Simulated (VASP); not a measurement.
# YSi2Pd2 (I4/mmm) in VASP: further runs, part 2 of 2

VASP 6.6.1. Earlier steps stand in the parts before.

## 3. Relaxation of cell and atoms, r2SCAN

This run uses another cell than the first one, of 16.75 Å³/atom.

The input, POSCAR:

```
YSi2Pd2
1.0
   -2.0625000000      2.0625000000      4.9210000000
    2.0625000000     -2.0625000000      4.9210000000
    2.0625000000      2.0625000000     -4.9210000000
Y Si Pd
1 2 2
Direct
    0.0000000000      0.0000000000      0.0000000000
    0.3750000000      0.3750000000      0.0000000000
    0.6250000000      0.6250000000      0.0000000000
    0.7500000000      0.2500000000      0.5000000000
    0.2500000000      0.7500000000      0.5000000000
```

The input, INCAR.step1:

```
PREC = Accurate
ENCUT = 600
ISMEAR = 0
SIGMA = 0.1
LREAL = F
LASPH = T
NELM = 80
GGA = PE
ALGO = Normal
EDIFF = 1E-4
LWAVE = T
LCHARG = F
```

The input, INCAR.step2:

```
PREC = Accurate
ENCUT = 600
EDIFF = 1E-6
ISMEAR = 0
SIGMA = 0.1
LREAL = F
LASPH = T
NELM = 80
ALGO = Normal
ISIF = 3
LWAVE = F
LCHARG = F
METAGGA = R2SCAN
LMIXTAU = T
IBRION = 2
NSW = 100
EDIFFG = -0.05
ISTART = 1
```

The input, KPOINTS:

```
regular mesh
0
Gamma
  6 6 6
```

Potentials or basis: VASP PAW PBE potentials, release 64 (Y_sv, Si, Pd).

Started as:

```sh
> cat potpaw_PBE.64/Y_sv/POTCAR potpaw_PBE.64/Si/POTCAR potpaw_PBE.64/Pd/POTCAR > POTCAR
> cp INCAR.step1 INCAR
> mpirun -np 1 vasp_std > vasp.out
> cp INCAR.step2 INCAR
> mpirun -np 1 vasp_std > vasp.out
```

OUTCAR:

```text
PREC = Accurate
   ENCUT = 600
   EDIFF = 1E-6
   ISMEAR = 0
   LREAL = F
   LASPH = T
   NELM = 80
   ISIF = 3
   METAGGA = R2SCAN
   IBRION = 2
   NSW = 100
   EDIFFG = -0.05
   ISTART = 1

 ion  position               nearest neighbor table
   1  0.000  0.000  0.000-   3 3.17   3 3.17   3 3.17   2 3.17   3 3.17   2 3.17   2 3.17   2 3.17
                             5 3.21   4 3.21   5 3.21   4 3.21   4 3.21   4 3.21   5 3.21   5 3.21
   2  0.375  0.375  0.000-   4 2.40   5 2.40   5 2.40   4 2.40   3 2.46   1 3.17   1 3.17   1 3.17
                             1 3.17   1 3.69
   3  0.625  0.625  0.000-   5 2.40   4 2.40   4 2.40   5 2.40   2 2.46   1 3.17   1 3.17   1 3.17
                             1 3.17   1 3.69
   4  0.750  0.250  0.500-   2 2.40   3 2.40   2 2.40   3 2.40   5 2.92   5 2.92   5 2.92   5 2.92
                             1 3.21   1 3.21   1 3.21   1 3.21
   5  0.250  0.750  0.500-   2 2.40   3 2.40   2 2.40   3 2.40   4 2.92   4 2.92   4 2.92   4 2.92
                             1 3.21   1 3.21   1 3.21   1 3.21

  LATTYP: Found a body centered tetragonal cell.
 ALAT       =     4.1250000000
 C/A-ratio  =     2.3859393939

  Lattice vectors:

 A1 = (  -2.0625000000,   2.0625000000,   4.9210000000)
 A2 = (   2.0625000000,  -2.0625000000,   4.9210000000)
 A3 = (   2.0625000000,   2.0625000000,  -4.9210000000)
[... 190 lines left out ...]
  -------------------------------------------------------------------------------------
  Total        2.8950645      2.8950645      0.6082153      0.0000000      0.0000000      0.0000000
  in kB       55.3946165     55.3946165     11.6376869      0.0000000      0.0000000      0.0000000
  external PRESSURE =      40.8089733 kB  Pullay stress =       0.0000000 kB
[... 299 lines left out ...]
--------------------------------------- Ionic step        9  -------------------------------------------

 number of electron      38.9999999 magnetization

 Free energy of the ion-electron system (eV)
  ---------------------------------------------------
  ext. energy  EPLUGINS =         0.00000000
  ---------------------------------------------------
  free energy    TOTEN  =       -88.66913849 eV

  energy without entropy =      -88.65523353  energy(sigma->0) =      -88.66218601

 E-fermi :   8.1813     XC(G=0): -12.3126

 val. band max:        8.1356143654   @ k =  -0.3333   0.5000   0.1667
 cond. band min:       8.2771011993   @ k =  -0.1667   0.1667   0.0000
 fundamental gap:      0.1414868339
 Fermi energy:         8.1813356938

 k-point     1 :       0.0000    0.0000    0.0000
  band No.  band energies     occupation
      1     -35.9767      2.00000
      2     -15.3432      2.00000
      3     -15.2818      2.00000
      4     -15.2818      2.00000
      5      -3.0765      2.00000
      6       0.1953      2.00000
[... 613 lines left out ...]
     22      10.1417      0.00000
     23      11.9738      0.00000

 [... further k-points ...]

------------------------ aborting loop because EDIFF is reached ----------------------------------------

  FORCE on cell =-STRESS in cart. coord.  units (eV):
  Direction    XX          YY          ZZ          XY          YZ          ZX
  --------------------------------------------------------------------------------------
  -------------------------------------------------------------------------------------
  Total       -0.0607381     -0.0607381     -0.1434559      0.0000000     -0.0000000      0.0000000
  in kB       -1.1414942     -1.1414942     -2.6960671      0.0000000     -0.0000000      0.0000000
  external PRESSURE =      -1.6596852 kB  Pullay stress =       0.0000000 kB
[... 20 lines left out ...]
  FREE ENERGIE OF THE ION-ELECTRON SYSTEM (eV)
  ---------------------------------------------------
  free  energy   TOTEN  =       -88.6691384876 eV

  energy  without entropy=      -88.6552335298  energy(sigma->0) =      -88.66218601

 reached required accuracy - stopping structural energy minimisation
```

Wall time 23 min (1 thread of Intel Xeon 6975P-C (Granite Rapids), shared host); peak memory 0.45 GiB.

What came out:

```yaml
Free_energy: -88.6691 eV
Relaxed_volume: 17.05 Å³/atom
Relaxed_cell: a = 5.740 Å, b = 5.740 Å, c = 5.740 Å, α = 137.53°, β = 137.53°, γ = 61.63°
Space_group_after_relaxing_to_0.1_Å: I4/mmm (No. 139)
Energy_gained_by_relaxing: 22.2 meV/atom
Ionic_steps: 9
Pressure_after_relaxing: -0.2 GPa
Largest_force_after_relaxing: 0.045 eV/Å
Band_gap_on_the_k_mesh: zero (an odd number of electrons rules out a gap without spin polarisation)
```

Forces on the atoms (eV/Å):
```
Y    0.000  0.000  0.000
Si   0.000  0.000  0.045
Si   0.000  0.000 -0.045
Pd   0.000  0.000  0.000
Pd   0.000  0.000  0.000
```

The path:
```csv
step,energy change (eV),largest force (eV/Å),pressure (GPa),volume (Å³)
1,0.0000,1.3074,4.08,83.73
2,-0.0366,0.2332,-5.70,89.00
3,-0.0892,0.4298,-1.93,86.63
4,-0.1075,0.0923,0.29,85.04
5,-0.1087,0.0245,-0.19,85.35
6,-0.1100,0.0623,0.17,85.13
7,-0.1102,0.0873,0.37,85.00
8,-0.1110,0.0603,0.04,85.15
9,-0.1111,0.0447,-0.17,85.25
```

Final structure:
```yaml
crystal:
  lattice:
    - [-2.07924, 2.07924, 4.92977]
    - [2.07924, -2.07924, 4.92977]
    - [2.07924, 2.07924, -4.92977]
  atoms:
    - { symbol: Y, position: [0.00000, 0.00000, 0.00000] }
    - { symbol: Si, position: [0.38157, 0.38157, 0.00000] }
    - { symbol: Si, position: [0.61843, 0.61843, 0.00000] }
    - { symbol: Pd, position: [0.75000, 0.25000, 0.50000] }
    - { symbol: Pd, position: [0.25000, 0.75000, 0.50000] }
```

Levels at points of the mesh, in eV from the Fermi level:
```csv
k point,band 17,band 18,band 19,band 20,band 21,band 22
"(0.00, 0.00, 0.00)",-1.41,-1.15,-1.15,-0.22,1.50,1.50
"(0.50, 0.00, 0.00)",-2.96,-1.88,-0.51,1.65,1.85,2.83
"(0.50, 0.50, 0.00)",-2.90,-2.25,-1.29,-0.77,-0.44,3.80
"(0.50, 0.50, 0.50)",-1.17,-1.17,0.22,0.96,2.52,3.37
```

Caveat: the PAW data sets were made with another functional, which shifts forces and pressure a little; the relaxation stopped at a loose force limit of 0.05 eV/Å, so its end isn't a converged minimum.

The gap in the log of VASP goes by the Fermi energy; the results here count the filled bands.